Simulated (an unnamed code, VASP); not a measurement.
# CaF2 (Fluorite) in two plane-wave programs, part 2 of 3

One calculation is typed for both programs; each brings its own data sets and cutoff. How far apart do they land? The cell is taken from a series of VASP runs on this material, whose earlier steps may have relaxed, scaled or displaced it; both programs get it as it stands.

VASP 6.6.1 and the unnamed code.

So far: The starting structure; the unnamed code: zone-centre phonons, PBE.

## (3) VASP: zone-centre phonons, PBE

Level of this step: PBE; plane waves and PAW (Ca_sv, F) (VASP).

The same cell, functional and mesh now go to VASP, with its own data sets and cutoff.

Lines of VASP's logs that name or quote its potential files are left out.

INCAR

```
SYSTEM = CaF2
PREC = Accurate
ENCUT = 520
EDIFF = 1E-08
NELM = 100
ISMEAR = 0
SIGMA = 0.03
LREAL = .FALSE.
ALGO = Normal
GGA = PE
NBANDS = 18
LORBIT = 11
LWAVE = .FALSE.
LCHARG = .FALSE.
KPAR = 4
IBRION = 8
LEPSILON = .TRUE.
ISIF = 2
```

POSCAR

```
CaF2
1.0
    0.0000000000      2.7569226187      2.7569226187
    2.7569226187      0.0000000000      2.7569226187
    2.7569226187      2.7569226187      0.0000000000
Ca F
1 2
Direct
    0.0000000000      0.0000000000      0.0000000000
    0.7500000000      0.7500000000      0.7500000000
    0.2500000000      0.2500000000      0.2500000000
```

KPOINTS

```
Automatic mesh
0
Gamma
10 10 10
0 0 0
```

PAW data sets: Ca_sv and F (PBE family, release 64).

The run is started by

```console
> mpirun -np 4 vasp_std
```

Output:

```text
[banner, memory and clock lines left out]
running    4 mpi-ranks, on    1 nodes
 distrk:  each k-point on    1 cores,    4 groups
 distr:  one band on    1 cores,    1 groups

 POSCAR found type information on POSCAR CaF
 POSCAR found :  2 types and       3 ions
 LDA part: xc-table for (Slater+PW92), standard interpolation
 POSCAR, INCAR and KPOINTS ok, starting setup
 FFT: planning ... GRIDC
 FFT: planning ... GRID_SOFT
 FFT: planning ... GRID
 WAVECAR not read
 entering main loop
       N       E                     dE             d eps       ncg     rms          rms(c)
DAV:   1     0.216029850450E+03    0.21603E+03   -0.13668E+04  1692   0.135E+03
DAV:   2    -0.798840230090E+01   -0.22402E+03   -0.21884E+03  2114   0.359E+02
DAV:   3    -0.182601431192E+02   -0.10272E+02   -0.10247E+02  1850   0.833E+01
DAV:   4    -0.186483676932E+02   -0.38822E+00   -0.38790E+00  2806   0.122E+01
DAV:   5    -0.186511966467E+02   -0.28290E-02   -0.28288E-02  1874   0.119E+00    0.803E+00
DAV:   6    -0.173144970333E+02    0.13367E+01   -0.61751E+00  1768   0.169E+01    0.309E+00
DAV:   7    -0.173168047774E+02   -0.23077E-02   -0.15136E-01  2022   0.359E+00    0.171E+00
DAV:   8    -0.173361387879E+02   -0.19334E-01   -0.39594E-02  2008   0.217E+00    0.183E-01
DAV:   9    -0.173397735704E+02   -0.36348E-02   -0.79147E-03  2184   0.630E-01    0.139E-01
DAV:  10    -0.173405376750E+02   -0.76410E-03   -0.14898E-03  1812   0.314E-01    0.159E-02
DAV:  11    -0.173405563923E+02   -0.18717E-04   -0.51395E-05  2234   0.625E-02    0.102E-02
DAV:  12    -0.173405629639E+02   -0.65716E-05   -0.14726E-05  2050   0.354E-02    0.433E-03
DAV:  13    -0.173405628074E+02    0.15646E-06   -0.44547E-06  2184   0.169E-02    0.451E-03
DAV:  14    -0.173405623904E+02    0.41700E-06   -0.18891E-06  1814   0.102E-02    0.476E-04
DAV:  15    -0.173405624021E+02   -0.11670E-07   -0.32768E-08  2098   0.186E-03    0.257E-04
DAV:  16    -0.173405623867E+02    0.15442E-07   -0.24414E-09  1438   0.429E-04    0.335E-05
DAV:  17    -0.173405623877E+02   -0.10086E-08   -0.68890E-10   924   0.192E-04
   1 F= -.17340562E+02 E0= -.17340562E+02  d E =-.259131E-19
 Linear response reoptimize wavefunctions to high precision
DAV:   1    -0.173405623894E+02   -0.17053E-08   -0.24884E-10  1050   0.885E-05
DAV:   2    -0.173405623894E+02    0.11823E-10   -0.12306E-10   906   0.507E-05
 Linear response G [H, r] |phi>, progress :
  Direction:   1
       N       E                     dE             d eps       ncg     rms
RMM:   1    -0.810346669698E+02   -0.81035E+02    0.55176E+02  3095   0.153E+02
RMM:   2    -0.818946755231E+02   -0.86001E+00   -0.11675E+01  2775   0.286E+01
RMM:   3    -0.825352046667E+02   -0.64053E+00   -0.36563E+00  3571   0.834E+00
RMM:   4    -0.826839917285E+02   -0.14879E+00   -0.75348E-01  4041   0.309E+00
RMM:   5    -0.827152146023E+02   -0.31223E-01   -0.13610E-01  3981   0.117E+00
RMM:   6    -0.827198992062E+02   -0.46846E-02   -0.30897E-02  4051   0.528E-01
RMM:   7    -0.827211211917E+02   -0.12220E-02   -0.69964E-03  4074   0.239E-01
RMM:   8    -0.827213619293E+02   -0.24074E-03   -0.11359E-02  4020   0.110E-01
RMM:   9    -0.827214080997E+02   -0.46170E-04   -0.69919E-03  4015   0.521E-02
RMM:  10    -0.827214358725E+02   -0.27773E-04   -0.64599E-04  4053   0.256E-02
RMM:  11    -0.827214355633E+02    0.30922E-06   -0.16189E-03  4054   0.125E-02
RMM:  12    -0.827214397959E+02   -0.42325E-05   -0.98932E-04  3986   0.630E-03
RMM:  13    -0.827214384929E+02    0.13030E-05   -0.11972E-03  3843   0.320E-03
RMM:  14    -0.827214387180E+02   -0.22512E-06   -0.34516E-04  3657   0.172E-03
RMM:  15    -0.827214382531E+02    0.46488E-06   -0.30148E-04  3382   0.973E-04
RMM:  16    -0.827214379222E+02    0.33091E-06    0.41783E-05  3098   0.597E-04
RMM:  17    -0.827214382052E+02   -0.28305E-06   -0.90832E-05  2844   0.405E-04
RMM:  18    -0.827214380776E+02    0.12761E-06    0.30347E-05  2592   0.310E-04
RMM:  19    -0.827214379382E+02    0.13942E-06   -0.11809E-04  2434   0.260E-04
RMM:  20    -0.827214381011E+02   -0.16292E-06    0.33081E-05  2210   0.237E-04
RMM:  21    -0.827214383409E+02   -0.23979E-06   -0.56053E-05  2011   0.226E-04
RMM:  22    -0.827214381697E+02    0.17125E-06    0.96301E-05  1905   0.222E-04
RMM:  23    -0.827214384285E+02   -0.25885E-06   -0.62604E-05  1829   0.220E-04
 Linear response G [H, r] |phi>, progress :
  Direction:   2
       N       E                     dE             d eps       ncg     rms
RMM:   1    -0.808032497071E+02   -0.80803E+02    0.57088E+02  3117   0.152E+02
RMM:   2    -0.810161242419E+02   -0.21287E+00   -0.12405E+01  2785   0.287E+01
RMM:   3    -0.815979848190E+02   -0.58186E+00   -0.35173E+00  3569   0.820E+00
RMM:   4    -0.817489932683E+02   -0.15101E+00   -0.72351E-01  4038   0.309E+00
RMM:   5    -0.817810018594E+02   -0.32009E-01   -0.13913E-01  3960   0.122E+00
RMM:   6    -0.817858710110E+02   -0.48692E-02   -0.31448E-02  4033   0.553E-01
[...]
RMM:  11    -0.158266090351E+00   -0.14714E-04   -0.32637E-06  7622   0.385E-03    0.855E-04
RMM:  12    -0.158273497519E+00   -0.74072E-05   -0.21694E-06  8338   0.205E-03    0.137E-03
RMM:  13    -0.158274758611E+00   -0.12611E-05   -0.10448E-06  8387   0.744E-04    0.145E-03
RMM:  14    -0.158275437479E+00   -0.67887E-06   -0.49428E-07  7526   0.511E-04    0.102E-03
[...]
RMM:   5    -0.157353487188E+00   -0.45765E-02   -0.21699E-03  7659   0.262E-01    0.239E-02
RMM:   6    -0.158068992023E+00   -0.71550E-03   -0.52131E-04  8192   0.101E-01    0.115E-02
RMM:   7    -0.158260189020E+00   -0.19120E-03   -0.96414E-05  8157   0.434E-02    0.387E-03
RMM:   8    -0.158254664540E+00    0.55245E-05   -0.41678E-05  8512   0.200E-02    0.226E-03
RMM:   9    -0.158259359027E+00   -0.46945E-05   -0.15531E-05  8788   0.922E-03    0.263E-03
RMM:  10    -0.158251299327E+00    0.80597E-05   -0.83214E-06  8464   0.499E-03    0.510E-03
RMM:  11    -0.158266115068E+00   -0.14816E-04   -0.39350E-06  7676   0.386E-03    0.837E-04
RMM:  12    -0.158273653849E+00   -0.75388E-05   -0.25411E-06  8354   0.207E-03    0.146E-03
RMM:  13    -0.158274917515E+00   -0.12637E-05   -0.15804E-06  8439   0.754E-04    0.154E-03
RMM:  14    -0.158275501848E+00   -0.58433E-06   -0.75168E-07  7482   0.543E-04    0.106E-03
RMM:  15    -0.158274172902E+00    0.13289E-05   -0.54302E-07  8052   0.359E-04    0.588E-04
RMM:  16    -0.158273092825E+00    0.10801E-05   -0.18439E-07  8132   0.215E-04    0.289E-04
RMM:  17    -0.158272322722E+00    0.77010E-06   -0.88020E-08  7704   0.153E-04    0.680E-05
RMM:  18    -0.158272094423E+00    0.22830E-06   -0.43469E-08  6515   0.771E-05    0.250E-06
 change of polarisation eV/A/(eV/A) component  3 :    -0.001    -0.001     0.290
 dielectric tensor                  component  3 :    -0.004    -0.003     2.254
 Linear response DOF=           2
 Linear response progress:
  Degree of freedom:   1/  2
       N       E                     dE             d eps       ncg     rms          rms(c)
RMM:   1    -0.452773463729E+00   -0.45277E+00    0.12282E-01  4270   0.942E+00
RMM:   2    -0.413515718457E+00    0.39258E-01   -0.46493E-02  5675   0.196E+00    0.209E-01
RMM:   3    -0.414503288622E+00   -0.98757E-03   -0.20019E-02  7445   0.594E-01    0.151E-01
RMM:   4    -0.415291209835E+00   -0.78792E-03   -0.40566E-03  8245   0.257E-01    0.872E-02
RMM:   5    -0.415431915167E+00   -0.14071E-03   -0.44879E-04  7794   0.122E-01    0.228E-02
RMM:   6    -0.415489151100E+00   -0.57236E-04   -0.23881E-04  8410   0.584E-02    0.147E-02
RMM:   7    -0.415501022624E+00   -0.11872E-04   -0.36018E-05  8713   0.251E-02    0.998E-03
RMM:   8    -0.415500061134E+00    0.96149E-06   -0.13541E-05  8370   0.136E-02    0.293E-03
RMM:   9    -0.415496795496E+00    0.32656E-05   -0.63825E-06  8676   0.783E-03    0.567E-04
RMM:  10    -0.415497286436E+00   -0.49094E-06   -0.93423E-06  9045   0.459E-03    0.556E-04
RMM:  11    -0.415497256053E+00    0.30382E-07   -0.79451E-06  8392   0.316E-03    0.383E-04
RMM:  12    -0.415497254611E+00    0.14426E-08   -0.47623E-06  8790   0.220E-03    0.641E-05
RMM:  13    -0.415497444498E+00   -0.18989E-06   -0.33592E-06  9210   0.156E-03    0.581E-05
RMM:  14    -0.415497308045E+00    0.13645E-06   -0.20386E-06  8807   0.119E-03    0.110E-04
RMM:  15    -0.415497655174E+00   -0.34713E-06   -0.13328E-06  8262   0.943E-04    0.838E-05
RMM:  16    -0.415497965545E+00   -0.31037E-06   -0.92476E-07  8348   0.749E-04    0.611E-05
RMM:  17    -0.415498120095E+00   -0.15455E-06   -0.57116E-07  8599   0.597E-04    0.561E-05
RMM:  18    -0.415498250301E+00   -0.13021E-06   -0.34708E-07  8342   0.486E-04    0.517E-05
RMM:  19    -0.415498636789E+00   -0.38649E-06   -0.20197E-07  7255   0.434E-04    0.159E-05
RMM:  20    -0.415498712596E+00   -0.75806E-07   -0.51683E-08  8213   0.336E-04    0.123E-05
RMM:  21    -0.415498692525E+00    0.20071E-07   -0.11264E-08  8203   0.276E-04    0.136E-05
RMM:  22    -0.415498786279E+00   -0.93754E-07    0.28762E-08  7493   0.237E-04    0.671E-06
RMM:  23    -0.415498810511E+00   -0.24232E-07    0.54185E-08  7913   0.194E-04    0.781E-06
RMM:  24    -0.415498806690E+00    0.38214E-08    0.83132E-08  7473   0.163E-04    0.120E-05
 first order change of Fermi-energy   0.22066E-04
 force on displaced ion       1 direction 1 :  -3.946   0.000   0.000
 Born effective charge ion    1 direction 1 :   2.360   0.000   0.000
 Linear response progress:
  Degree of freedom:   2/  2
       N       E                     dE             d eps       ncg     rms          rms(c)
RMM:   1    -0.542785211428E+00   -0.54279E+00    0.56375E-01 11893   0.449E+00
RMM:   2    -0.533043253206E+00    0.97420E-02   -0.16686E-02 10223   0.955E-01    0.884E-02
RMM:   3    -0.534545037720E+00   -0.15018E-02   -0.13942E-03 12378   0.204E-01    0.468E-02
RMM:   4    -0.536481773643E+00   -0.19367E-02   -0.61301E-04 11937   0.135E-01    0.118E-02
RMM:   5    -0.536671302204E+00   -0.18953E-03   -0.20851E-04 14389   0.523E-02    0.444E-03
RMM:   6    -0.536624744273E+00    0.46558E-04   -0.36113E-05 14866   0.213E-02    0.158E-03
RMM:   7    -0.536616381239E+00    0.83630E-05   -0.62371E-06 15047   0.877E-03    0.528E-04
RMM:   8    -0.536610740783E+00    0.56405E-05   -0.13169E-06 15189   0.394E-03    0.986E-05
RMM:   9    -0.536611581807E+00   -0.84102E-06    0.62397E-07 15695   0.174E-03    0.711E-05
RMM:  10    -0.536612292020E+00   -0.71021E-06    0.32091E-08 15753   0.825E-04    0.735E-05
RMM:  11    -0.536612335952E+00   -0.43932E-07   -0.15883E-07 16228   0.398E-04    0.752E-05
RMM:  12    -0.536611654568E+00    0.68138E-06   -0.15737E-07 14216   0.279E-04    0.148E-04
RMM:  13    -0.536611604531E+00    0.50036E-07   -0.24011E-07 15839   0.129E-04    0.158E-04
RMM:  14    -0.536612805257E+00   -0.12007E-05   -0.16552E-07 11682   0.350E-04    0.901E-05
RMM:  15    -0.536612959519E+00   -0.15426E-06    0.48635E-08 13881   0.922E-05    0.972E-05
RMM:  16    -0.536612717738E+00    0.24178E-06    0.26363E-08 12265   0.974E-05    0.351E-05
RMM:  17    -0.536612671425E+00    0.46313E-07    0.25490E-08 13773   0.465E-05    0.175E-05
RMM:  18    -0.536612622780E+00    0.48645E-07   -0.13444E-08 13994   0.246E-05    0.938E-06
RMM:  19    -0.536612587514E+00    0.35266E-07   -0.19240E-08 14954   0.139E-05    0.592E-06
RMM:  20    -0.536612558596E+00    0.28918E-07   -0.18196E-08 14095   0.898E-06    0.406E-06
RMM:  21    -0.536612546431E+00    0.12165E-07   -0.12680E-08 13714   0.685E-06    0.332E-06
RMM:  22    -0.536612557758E+00   -0.11327E-07   -0.74349E-09 12445   0.672E-06    0.101E-06
RMM:  23    -0.536612557681E+00    0.76642E-10   -0.45993E-09 11897   0.516E-06    0.323E-07
 first order change of Fermi-energy   0.54435E-04
 force on displaced ion       2 direction 1 :  -4.286   0.000   0.000
 Born effective charge ion    2 direction 1 :  -1.181   0.000   0.000
 Born effective charges drift removed
 Linear response finished
```

Parts of OUTCAR (step 3):

```text
ion  position               nearest neighbor table
   1  0.000  0.000  0.000-   2 2.39   2 2.39   2 2.39   2 2.39   3 2.39   3 2.39   3 2.39   3 2.39

  LATTYP: Found a face centered cubic cell.
 ALAT       =     5.5138452374

 Subroutine GETGRP returns: Found 48 space group operations
 (whereof 48 operations were pure point group operations)

The static configuration has the point symmetry O_h .

 Found     47 irreducible k-points:

   k-points           NKPTS =     47   k-points in BZ     NKDIM =     47   number of bands    NBANDS=     18

   dimension x,y,z NGX =    30 NGY =   30 NGZ =   30
   dimension x,y,z NGXF=    60 NGYF=   60 NGZF=   60

   ENCUT  =  520.0 eV  38.22 Ry    6.18 a.u.   7.25  7.25  7.25*2*pi/ulx,y,z

   NELECT =      24.0000    total number of electrons

 k-points in reciprocal lattice and weights: Automatic mesh
   0.00000000  0.00000000  0.00000000       0.001
   0.10000000  0.00000000  0.00000000       0.008
   0.20000000  0.00000000  0.00000000       0.008
   0.30000000  0.00000000  0.00000000       0.008
   0.40000000  0.00000000  0.00000000       0.008
   0.50000000  0.00000000  0.00000000       0.004
   0.10000000  0.10000000  0.00000000       0.006
   0.20000000  0.10000000  0.00000000       0.024
   0.30000000  0.10000000  0.00000000       0.024
[...]
-0.30000000  0.40000000  0.20000000       0.024
  -0.30000000  0.50000000  0.20000000       0.012

 average (electrostatic) potential at core
       1 -46.1336       2 -76.9621       3 -76.9621

  Total        0.0224960      0.0224960      0.0224960      0.0000000      0.0000000     -0.0000000
  in kB        0.8600282      0.8600282      0.8600282      0.0000000      0.0000000     -0.0000000
  external PRESSURE =       0.8600282 kB  Pullay stress =       0.0000000 kB

  energy-cutoff  :      520.00
  volume of cell :       41.91
      direct lattice vectors                 reciprocal lattice vectors
     0.000000000  2.756922619  2.756922619    -0.181361637  0.181361637  0.181361637
     2.756922619  0.000000000  2.756922619     0.181361637 -0.181361637  0.181361637
     2.756922619  2.756922619  0.000000000     0.181361637  0.181361637 -0.181361637

 POSITION                                       TOTAL-FORCE (eV/Angst)
 -----------------------------------------------------------------------------------
      0.00000      0.00000      0.00000        -0.000000      0.000000      0.000000
      4.13538      4.13538      4.13538        -0.000000     -0.000000     -0.000000
      1.37846      1.37846      1.37846         0.000000      0.000000      0.000000
 -----------------------------------------------------------------------------------
    total drift:                                0.000000     -0.000000      0.000000

 MACROSCOPIC STATIC DIELECTRIC TENSOR (including local field effects in DFT)
 ------------------------------------------------------
           2.253728    -0.000000    -0.000000
           0.000000     2.253728    -0.000000
           0.000000     0.000000     2.253728
 ------------------------------------------------------

 PIEZOELECTRIC TENSOR (including local field effects)  for field in x, y, z        (C/m^2)
          XX          YY          ZZ          XY          YZ          ZX
  --------------------------------------------------------------------------------
  x     0.00000     0.00000     0.00000     0.00000     0.00000     0.00000
  y     0.00000     0.00000     0.00000     0.00000     0.00000     0.00000
  z     0.00000     0.00000     0.00000     0.00000     0.00000     0.00000

 BORN EFFECTIVE CHARGES (including local field effects) (in |e|, cummulative output)
 ---------------------------------------------------------------------------------
 ion    1
    1     2.36055    -0.00000     0.00000
    2     0.00000     2.36055     0.00000
    3     0.00000     0.00000     2.36055
 ion    2
    1    -1.18027     0.00000     0.00000
    2     0.00000    -1.18027     0.00000
    3     0.00000     0.00000    -1.18027
 ion    3
    1    -1.18027     0.00000     0.00000
    2     0.00000    -1.18027     0.00000
    3     0.00000     0.00000    -1.18027

 Eigenvectors and eigenvalues of the dynamical matrix
 ----------------------------------------------------

   1 f  =    9.217952 THz    57.918101 2PiTHz  307.477786 cm-1    38.122370 meV
             X         Y         Z           dx          dy          dz
      0.000000  0.000000  0.000000     0.000000    0.000000    0.000000
      4.135384  4.135384  4.135384    -0.699312    0.104703    0.000000
      1.378461  1.378461  1.378461     0.699312   -0.104703    0.000000

   2 f  =    9.217952 THz    57.918101 2PiTHz  307.477786 cm-1    38.122370 meV
             X         Y         Z           dx          dy          dz
      0.000000  0.000000  0.000000     0.000000   -0.000000    0.000000
      4.135384  4.135384  4.135384    -0.022391   -0.149547   -0.690749
      1.378461  1.378461  1.378461     0.022391    0.149547    0.690749

   3 f  =    9.217952 THz    57.918101 2PiTHz  307.477786 cm-1    38.122370 meV
             X         Y         Z           dx          dy          dz
      0.000000  0.000000  0.000000     0.000000    0.000000    0.000000
      4.135384  4.135384  4.135384    -0.102281   -0.683135    0.151214
      1.378461  1.378461  1.378461     0.102281    0.683135   -0.151214

   4 f  =    7.026382 THz    44.148061 2PiTHz  234.374882 cm-1    29.058769 meV
             X         Y         Z           dx          dy          dz
      0.000000  0.000000  0.000000    -0.089701   -0.532998    0.441962
      4.135384  4.135384  4.135384     0.065039    0.386457   -0.320451
      1.378461  1.378461  1.378461     0.065039    0.386457   -0.320451

   5 f  =    7.026382 THz    44.148061 2PiTHz  234.374882 cm-1    29.058769 meV
             X         Y         Z           dx          dy          dz
      0.000000  0.000000  0.000000     0.385013   -0.408800   -0.414863
      4.135384  4.135384  4.135384    -0.279159    0.296406    0.300802
      1.378461  1.378461  1.378461    -0.279159    0.296406    0.300802

   6 f  =    7.026382 THz    44.148061 2PiTHz  234.374882 cm-1    29.058769 meV
             X         Y         Z           dx          dy          dz
      0.000000  0.000000  0.000000    -0.575485   -0.190419   -0.346442
      4.135384  4.135384  4.135384     0.417263    0.138066    0.251192
      1.378461  1.378461  1.378461     0.417263    0.138066    0.251192

   7 f/i=    0.005605 THz     0.035219 2PiTHz    0.186971 cm-1     0.023181 meV
             X         Y         Z           dx          dy          dz
      0.000000  0.000000  0.000000     0.169740   -0.600562    0.350784
      4.135384  4.135384  4.135384     0.117052   -0.414145    0.241899
      1.378461  1.378461  1.378461     0.117052   -0.414145    0.241899

   8 f/i=    0.005605 THz     0.035219 2PiTHz    0.186971 cm-1     0.023181 meV
             X         Y         Z           dx          dy          dz
      0.000000  0.000000  0.000000    -0.110900    0.333089    0.623930
      4.135384  4.135384  4.135384    -0.076476    0.229697    0.430259
      1.378461  1.378461  1.378461    -0.076476    0.229697    0.430259

   9 f/i=    0.005605 THz     0.035219 2PiTHz    0.186971 cm-1     0.023181 meV
             X         Y         Z           dx          dy          dz
      0.000000  0.000000  0.000000     0.686604    0.202269    0.014057
      4.135384  4.135384  4.135384     0.473479    0.139484    0.009693
      1.378461  1.378461  1.378461     0.473479    0.139484    0.009693

 MACROSCOPIC STATIC DIELECTRIC TENSOR IONIC CONTRIBUTION
 ------------------------------------------------------
           6.102927     0.000000    -0.000000
           0.000000     6.102927    -0.000000
          -0.000000    -0.000000     6.102927
 ------------------------------------------------------

 ELASTIC MODULI CONTR FROM IONIC RELAXATION (kBar)
 Direction    XX          YY          ZZ          XY          YZ          ZX
 --------------------------------------------------------------------------------
 XX          -0.0000     -0.0000     -0.0000      0.0000      0.0000      0.0000
 YY          -0.0000     -0.0000     -0.0000      0.0000     -0.0000      0.0000
 ZZ          -0.0000     -0.0000     -0.0000      0.0000     -0.0000      0.0000
 XY           0.0000      0.0000      0.0000    -52.4001     -0.0000      0.0000
 YZ           0.0000     -0.0000     -0.0000     -0.0000    -52.4001     -0.0000
 ZX           0.0000      0.0000      0.0000      0.0000     -0.0000    -52.4001
 --------------------------------------------------------------------------------

 PIEZOELECTRIC TENSOR IONIC CONTR  for field in x, y, z        (C/m^2)
          XX          YY          ZZ          XY          YZ          ZX
  --------------------------------------------------------------------------------
  x    -0.00000     0.00000     0.00000    -0.00000     0.00000     0.00000
  y     0.00000     0.00000     0.00000    -0.00000     0.00000    -0.00000
  z    -0.00000    -0.00000    -0.00000     0.00000    -0.00000     0.00000
```

[end of part 2 of 3]

[Lines on the potential files, build, host, timing and source positions are cut from VASP's logs without a mark.]

[Logs are printed without paths, hosts, clocks, repeated set-up lines and the standing remarks that a program may print on its own settings, such as how far it seeks lower states.]

[Hosts, paths, dates, database ids (printed as entryN), source tags and the programs' standing remarks are cut or masked in the printed files.]
